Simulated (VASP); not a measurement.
# RbSeBr3 (P4mm) in VASP: a series of runs

One crystal, RbSeBr3, is run at these levels: PBEsol; tasks: single point.

Everything below comes from runs of VASP 6.6.1. Logs are shortened: lines on timing, memory, paths and dates and some standing lists are left out, and cuts for length are marked.

### Step 1. Starting point

Symmetry: P4mm, No. 99, tetragonal system. Conventional cell: a = 5.267 Å, b = 5.267 Å, c = 5.257 Å, α = 90.00°, β = 90.00°, γ = 90.00°. Rb (site symmetry 4mm) has 12 Br at 3.68 to 3.77 Å as nearest neighbours. Around Se (site symmetry 4mm) lie 6 Br at 2.63 Å. Br (site symmetry 2mm) is surrounded by 2 Se at 2.63 Å. Br (site symmetry 4mm) is surrounded by 2 Se at 2.63 Å.

The cell comes from a database or a generator and needn't be the stable form of this composition.

### Step 2. Single point, PBEsol

INCAR reads:

```
  PREC = Accurate
  ENCUT = 520
  EDIFF = 1E-6
  ISMEAR = -1
  SIGMA = 0.05
  LREAL = F
  LASPH = T
  NELM = 80
  ALGO = Normal
  ISIF = 2
  LWAVE = F
  LCHARG = T
  GGA = PS
  LELF = T
  LVHAR = T
  NBANDS = 26
```

KPOINTS reads:

```
Automatic mesh
0
Gamma
  4 4 4
```

POSCAR reads:

```
RbSeBr3
1.0
    5.2669826521      0.0000000000      0.0000000000
    0.0000000000      5.2669826521      0.0000000000
    0.0000000000      0.0000000000      5.2569810423
Rb Se Br
1 1 3
Direct
    0.5000000000      0.5000000000      0.9971850000
    0.0000000000      0.0000000000      0.4854920000
    0.0000000000      0.5000000000      0.4852200000
    0.0000000000      0.0000000000      0.9854010000
    0.5000000000      0.0000000000      0.4852200000
```

Potentials or basis: VASP PAW PBE potentials, release 64 (Rb_sv, Se, Br).

Command:

```console
> cat potpaw_PBE.64/Rb_sv/POTCAR potpaw_PBE.64/Se/POTCAR potpaw_PBE.64/Br/POTCAR > POTCAR
> mpirun -np 1 vasp_std > vasp.out
```

OUTCAR:

```text
PREC = Accurate
   ENCUT = 520
   EDIFF = 1E-6
   ISMEAR = -1
   LREAL = F
   LASPH = T
   NELM = 80
   ISIF = 2
   GGA = PS

 ion  position               nearest neighbor table
   1  0.500  0.500  0.997-   3 3.68   5 3.68   5 3.68   3 3.68   4 3.72   4 3.72   4 3.72   4 3.72
                             3 3.77   5 3.77   3 3.77   5 3.77
   2  0.000  0.000  0.485-   4 2.63   4 2.63   5 2.63   3 2.63   3 2.63   5 2.63
   3  0.000  0.500  0.485-   2 2.63   2 2.63   1 3.68   1 3.68   1 3.77   1 3.77
   4  0.000  0.000  0.985-   2 2.63   2 2.63   1 3.72   1 3.72   1 3.72   1 3.72
   5  0.500  0.000  0.485-   2 2.63   2 2.63   1 3.68   1 3.68   1 3.77   1 3.77

  LATTYP: Found a simple tetragonal cell.
 ALAT       =     5.2669826521
 C/A-ratio  =     0.9981010741

  Lattice vectors:

 A1 = (   5.2669826521,   0.0000000000,   0.0000000000)
 A2 = (   0.0000000000,   5.2669826521,   0.0000000000)
 A3 = (   0.0000000000,   0.0000000000,   5.2569810423)

Analysis of symmetry for initial positions (statically):
=====================================================================
 Subroutine PRICEL returns:
 Original cell was already a primitive cell.

 Routine SETGRP: Setting up the symmetry group for a
 simple tetragonal supercell.

 Subroutine GETGRP returns: Found  8 space group operations
 (whereof  8 operations were pure point group operations)
 out of a pool of 16 trial point group operations.

The static configuration has the point symmetry C_4v.

Analysis of symmetry for dynamics (positions and initial velocities):
=====================================================================
 Subroutine PRICEL returns:
 Original cell was already a primitive cell.

 Routine SETGRP: Setting up the symmetry group for a
 simple tetragonal supercell.

 Subroutine GETGRP returns: Found  8 space group operations
 (whereof  8 operations were pure point group operations)
 out of a pool of 16 trial point group operations.

The dynamic configuration has the point symmetry C_4v.

 Subroutine INISYM returns: Found  8 space group operations
 (whereof  8 operations are pure point group operations),
 and found     1 'primitive' translations

----------------------------------------------------------------------------------------

                                     Primitive cell

  volume of cell :     145.8345

  direct lattice vectors                    reciprocal lattice vectors
     5.266982652  0.000000000  0.000000000     0.189862027  0.000000000  0.000000000
     0.000000000  5.266982652  0.000000000     0.000000000  0.189862027  0.000000000
     0.000000000  0.000000000  5.256981042     0.000000000  0.000000000  0.190223246

  length of vectors
     5.266982652  5.266982652  5.256981042     0.189862027  0.189862027  0.190223246

  position of ions in fractional coordinates (direct lattice)
     0.500000000  0.500000000  0.997185000
     0.000000000  0.000000000  0.485492000
     0.000000000  0.500000000  0.485220000
     0.000000000  0.000000000  0.985401000
     0.500000000  0.000000000  0.485220000

  ion indices of the primitive-cell ions
   primitive index   ion index
                 1           1
                 2           2
                 3           3
                 4           4
                 5           5

----------------------------------------------------------------------------------------

 KPOINTS: Automatic mesh

Automatic generation of k-mesh.
 Grid dimensions read from file:
 generate k-points for:    4    4    4

 Generating k-lattice:

  Cartesian coordinates                     Fractional coordinates (reciprocal lattice)
     0.047465507  0.000000000  0.000000000     0.250000000  0.000000000  0.000000000
     0.000000000  0.047465507  0.000000000     0.000000000  0.250000000  0.000000000
     0.000000000  0.000000000  0.047555812     0.000000000  0.000000000  0.250000000

  Length of vectors
     0.047465507  0.047465507  0.047555812

  Shift w.r.t. Gamma in fractional coordinates (k-lattice)
     0.000000000  0.000000000  0.000000000

 Subroutine IBZKPT returns following result:
 ===========================================

 Found     18 irreducible k-points:

 Following reciprocal coordinates:
            Coordinates               Weight
  0.000000  0.000000  0.000000      1.000000
  0.250000  0.000000  0.000000      4.000000
  0.500000  0.000000  0.000000      2.000000
  0.250000  0.250000  0.000000      4.000000
  0.500000  0.250000  0.000000      4.000000
  0.500000  0.500000  0.000000      1.000000
[... 10 lines left out ...]
  0.500000  0.250000  0.500000      4.000000
  0.500000  0.500000  0.500000      1.000000
   k-points           NKPTS =     18   k-points in BZ     NKDIM =     18   number of bands    NBANDS=     26
   number of dos      NEDOS =    301   number of ions     NIONS =      5
   total plane-waves  NPLWV =  64000
   dimension x,y,z NGX =    40 NGY =   40 NGZ =   40
   dimension x,y,z NGXF=    80 NGYF=   80 NGZF=   80
   ions per type =               1   1   3
   NGX,Y,Z   is equivalent  to a cutoff of  12.63, 12.63, 12.65 a.u.
   NGXF,Y,Z  is equivalent  to a cutoff of  25.25, 25.25, 25.30 a.u.
 SYSTEM =  unknown system
   PREC   = accura    normal or accurate (medium, high low for compatibility)
   ISTART =      0    job   : 0-new  1-cont  2-samecut
   ICHARG =      2    charge: 1-file 2-atom 10-const
   ISPIN  =      1    spin polarized calculation?
   LNONCOLLINEAR =      F non collinear calculations
   LSORBIT =      F    spin-orbit coupling
   LASPH  =      T    aspherical Exc in radial PAW
   ENCUT  =  520.0 eV  38.22 Ry    6.18 a.u.   9.79  9.79  9.77*2*pi/ulx,y,z
   NELM   =     80;   NELMIN=  2; NELMDL= -5     # of ELM steps
   EDIFF  = 0.1E-05   stopping-criterion for ELM
   LREAL  =      F    real-space projection
   EDIFFG = 0.1E-04   stopping-criterion for IOM
   NSW    =      0    number of steps for IOM
   IBRION =     -1    ionic relax: 0-MD 1-quasi-New 2-CG
   NFREE  =      0    steps in history (QN), initial steepest desc. (CG)
   ISIF   =      2    stress and relaxation
   ISYM   =      2    0-nonsym 1-usesym 2-fastsym
   POTIM  = 0.5000    time-step for ionic-motion
   TEBEG  =    0.0;   TEEND  =   0.0 temperature during run
   PSTRESS=    0.0 pullay stress
   NELECT =      36.0000    total number of electrons
   NUPDOWN=      -1.0000    fix difference up-down
   EMIN   =  10.00;   EMAX   =-10.00  energy-range for DOS
   EFERMI =   0.00;   METHOD = LEGACY
   ISMEAR =    -1;   SIGMA  =   0.05  broadening in eV -4-tet -1-fermi 0-gaus
   EFERMI_NEDOS =   21; number of points for ismear=-14 and -15
   IALGO  =     38    algorithm
   IMIX   =      4    mixing-type and parameters
     AMIX     =   0.40;   BMIX     =  1.00
     AMIX_MAG =   1.60;   BMIX_MAG =  1.00
  volume/ion in A,a.u.               =      29.17       196.83
  Fermi-wavevector in a.u.,A,eV,Ry     =   1.026965  1.940682 14.349478  1.054657
  Thomas-Fermi vector in A             =   2.160885
   LORBIT       =      0    0 simple, 1 ext, 2 COOP (PROOUT), +10 PAW based schemes
   GGA     = PS    functional components
   LHFCALC =     F    Hartree Fock is set to
   AEXX    =    0.0000 exact exchange contribution
   IVDW    =     0    specifies the selected vdW correction
   LEPSILON=     F    determine dielectric tensor
   LRPA    =     F    only Hartree local field effects (RPA)
 non-spin polarized calculation
  energy-cutoff  :      520.00
  volume of cell :      145.83
 maximum number of plane-waves:      3948
 NGX is ok and might be reduce to    40
   NGX = 19   NGY = 19   NGZ = 19

 number of electron      35.9999999 magnetization

 Free energy of the ion-electron system (eV)
  ---------------------------------------------------
  ext. energy  EPLUGINS =         0.00000000
  ---------------------------------------------------
  free energy    TOTEN  =       -14.03900610 eV

  energy without entropy =      -13.99613727  energy(sigma->0) =      -14.01757169

 E-fermi :   3.3718     XC(G=0):  -8.7432

 val. band max:        3.3420491169   @ k =   0.5000   0.2500   0.2500
 cond. band min:       3.4087781399   @ k =   0.2500   0.2500   0.2500
 fundamental gap:      0.0667290230
 Fermi energy:         3.3718415098

 k-point     1 :       0.0000    0.0000    0.0000
  band No.  band energies     occupation
      1     -24.3818      2.00000
      2     -14.5115      2.00000
      3     -12.6944      2.00000
      4     -12.6753      2.00000
      5      -9.3570      2.00000
      6      -8.5066      2.00000
[... 18 lines left out ...]
     25       6.6628      0.00000
     26       6.6628      0.00000

 k-point     2 :       0.2500    0.0000    0.0000
  band No.  band energies     occupation
      1     -24.3812      2.00000
      2     -14.3654      2.00000
      3     -12.8429      2.00000
      4     -12.6857      2.00000
      5      -9.7337      2.00000
      6      -8.4988      2.00000
[... 18 lines left out ...]
     25       7.5570      0.00000
     26       7.5706      0.00000

 k-point     3 :       0.5000    0.0000    0.0000
  band No.  band energies     occupation
      1     -24.3806      2.00000
      2     -14.1705      2.00000
      3     -13.0606      2.00000
      4     -12.6823      2.00000
      5     -10.0278      2.00000
      6      -8.4909      2.00000
[... 18 lines left out ...]
     25       8.2091      0.00000
     26       9.3119      0.00000

 k-point     4 :       0.2500    0.2500    0.0000
  band No.  band energies     occupation
      1     -24.3807      2.00000
      2     -14.2065      2.00000
      3     -12.8793      2.00000
      4     -12.7867      2.00000
      5     -10.1175      2.00000
      6      -8.4991      2.00000
[... 18 lines left out ...]
     25       7.8261      0.00000
     26       8.5212      0.00000
[... 322 lines left out ...]
      1     -24.3796      2.00000
      2     -13.7656      2.00000
      3     -13.0912      2.00000
      4     -12.8646      2.00000
      5     -10.9045      2.00000
      6      -8.5184      2.00000
[... 18 lines left out ...]
     25       8.6334      0.00000
     26       9.5405      0.00000

 k-point    17 :       0.5000    0.2500    0.5000
  band No.  band energies     occupation
      1     -24.3792      2.00000
      2     -13.4297      2.00000
      3     -13.0867      2.00000
      4     -13.0523      2.00000
      5     -11.3266      2.00000
      6      -8.5227      2.00000
[... 18 lines left out ...]
     25       9.1296      0.00000
     26      10.0205      0.00000

 k-point    18 :       0.5000    0.5000    0.5000
  band No.  band energies     occupation
      1     -24.3787      2.00000
      2     -13.0769      2.00000
      3     -13.0424      2.00000
      4     -13.0424      2.00000
      5     -11.9951      2.00000
      6      -8.5467      2.00000
[... 18 lines left out ...]
     25       9.7161      0.00000
     26       9.7326      0.00000

------------------------ aborting loop because EDIFF is reached ----------------------------------------

  FORCE on cell =-STRESS in cart. coord.  units (eV):
  Direction    XX          YY          ZZ          XY          YZ          ZX
  --------------------------------------------------------------------------------------
  -------------------------------------------------------------------------------------
  Total        3.1371243      3.1371243      2.9484546      0.0000000      0.0000000      0.0000000
  in kB       34.4653050     34.4653050     32.3925278      0.0000000      0.0000000      0.0000000
  external PRESSURE =      33.7743793 kB  Pullay stress =       0.0000000 kB

 VOLUME and BASIS-vectors are now :
 -----------------------------------------------------------------------------
  energy-cutoff  :      520.00
  volume of cell :      145.83
      direct lattice vectors                 reciprocal lattice vectors
     5.266982652  0.000000000  0.000000000     0.189862027  0.000000000  0.000000000
     0.000000000  5.266982652  0.000000000     0.000000000  0.189862027  0.000000000
     0.000000000  0.000000000  5.256981042     0.000000000  0.000000000  0.190223246

 POSITION                                       TOTAL-FORCE (eV/Angst)
 -----------------------------------------------------------------------------------
      2.63349      2.63349      5.24218         0.000000      0.000000     -0.033536
      0.00000      0.00000      2.55222         0.000000      0.000000      0.001163
      0.00000      2.63349      2.55079         0.000000     -0.000000      0.015598
      0.00000      0.00000      5.18023        -0.000000      0.000000      0.001177
      2.63349      0.00000      2.55079         0.000000      0.000000      0.015598
 -----------------------------------------------------------------------------------
    total drift:                                0.000000      0.000000      0.000418

  FREE ENERGIE OF THE ION-ELECTRON SYSTEM (eV)
  ---------------------------------------------------
  free  energy   TOTEN  =       -14.0390061043 eV

  energy  without entropy=      -13.9961372680  energy(sigma->0) =      -14.01757169
```

It took 47 s on 1 thread of Intel Xeon Platinum 8488C (Sapphire Rapids), shared host; peak memory 0.26 GiB.

Results:

```yaml
Free_energy: -14.0390 eV
Pressure: 3.4 GPa
Largest_force: 0.034 eV/Å
Band_gap_on_the_k_mesh: none (metal or under the smearing width)
```

Forces in eV/Å, atoms in the order of the input:
```
Rb   0.000  0.000 -0.034
Se   0.000  0.000  0.001
Br   0.000  0.000  0.016
Br   0.000  0.000  0.001
Br   0.000  0.000  0.016
```

Levels at points of the mesh, in eV from the Fermi level:
| k point | band 15 | band 16 | band 17 | band 18 | band 19 | band 20 | band 21 | band 22 |
| --- | --- | --- | --- | --- | --- | --- | --- | --- |
| (0.00, 0.00, 0.00) | -3.59 | -3.59 | -3.59 | 1.65 | 2.37 | 2.37 | 2.40 | 2.99 |
| (0.50, 0.00, 0.00) | -3.75 | -3.74 | -3.73 | -2.14 | 2.26 | 2.29 | 3.83 | 3.84 |
| (0.50, 0.50, 0.00) | -4.22 | -3.27 | -2.91 | -2.42 | -2.42 | 2.18 | 4.63 | 5.05 |
| (0.00, 0.00, 0.50) | -3.75 | -3.73 | -3.73 | -2.15 | 2.26 | 2.26 | 3.83 | 3.86 |
| (0.50, 0.00, 0.50) | -4.23 | -3.26 | -2.91 | -2.43 | -2.43 | 2.14 | 4.63 | 5.04 |
| (0.50, 0.50, 0.50) | -3.16 | -3.16 | -2.89 | -2.89 | -2.88 | -2.75 | 2.84 | 4.28 |

Caveat: the PAW data sets were made with another functional, which shifts forces and pressure a little.

### Step 3. Single point, PBEsol

This run uses another cell than the first one, of 30.49 Å³/atom, 1.045 times its volume.

INCAR reads:

```
SYSTEM = RbSeBr3
  PREC = Accurate
  ENCUT = 520
  EDIFF = 1E-7
  ISMEAR = -1
  SIGMA = 0.05
  LREAL = .False.
  LASPH = .True.
  NELM = 100
  ALGO = Normal
  ISIF = 2
  LWAVE = .False.
  LCHARG = .False.
  GGA = PS
  NBANDS = 26
```

KPOINTS reads:

```
regular mesh
0
Gamma
  4 4 4
  0 0 0
```

Changes to POSCAR since step 2:

```diff
@@ -2,5 +2,5 @@
 1.0
-    5.2669826521      0.0000000000      0.0000000000
-    0.0000000000      5.2669826521      0.0000000000
-    0.0000000000      0.0000000000      5.2569810423
+    5.3456059249      0.0000000000      0.0000000000
+    0.0000000000      5.3456059249      0.0000000000
+    0.0000000000      0.0000000000      5.3354550154
 Rb Se Br
```

Potentials or basis: VASP PAW PBE potentials, release 64 (Rb_sv, Se, Br).

Command:

```console
> cat potpaw_PBE.64/Rb_sv/POTCAR potpaw_PBE.64/Se/POTCAR potpaw_PBE.64/Br/POTCAR > POTCAR
> mpirun -np 1 vasp_std > vasp.out
```

Wall time 66 s (1 thread of Intel Xeon Platinum 8488C (Sapphire Rapids), shared host); peak memory 0.26 GiB.

It converged, with:

```
Free energy            : -14.1400 eV
Pressure               : 1.6 GPa
Largest force          : 0.023 eV/Å
Band gap on the k mesh : none (metal or under the smearing width)
```

Forces in eV/Å, atoms in the order of the input:
```
Rb   0.000  0.000 -0.023
Se   0.000  0.000  0.001
Br   0.000  0.000  0.010
Br   0.000  0.000  0.001
Br   0.000  0.000  0.010
```

Stress tensor (GPa, compression positive):
```
1.63 0.00 0.00
0.00 1.63 0.00
0.00 0.00 1.44
```

Levels at points of the mesh, in eV from the Fermi level:
```
           k point  band 15  band 16  band 17  band 18  band 19  band 20  band 21  band 22
(0.00, 0.00, 0.00)    -3.38    -3.38    -3.38     1.77     2.21     2.21     2.24     3.24
(0.50, 0.00, 0.00)    -3.57    -3.51    -3.50    -2.01     2.11     2.14     3.88     3.94
(0.50, 0.50, 0.00)    -3.96    -3.17    -2.74    -2.29    -2.29     2.04     4.71     5.16
(0.00, 0.00, 0.50)    -3.59    -3.50    -3.50    -2.02     2.11     2.11     3.88     3.96
(0.50, 0.00, 0.50)    -3.96    -3.17    -2.74    -2.30    -2.30     2.01     4.71     5.14
(0.50, 0.50, 0.50)    -3.01    -3.01    -2.73    -2.72    -2.72    -2.72     3.02     4.45
```

Caveat: the PAW data sets were made with another functional, which shifts forces and pressure a little.

[end of part 1 of 2]
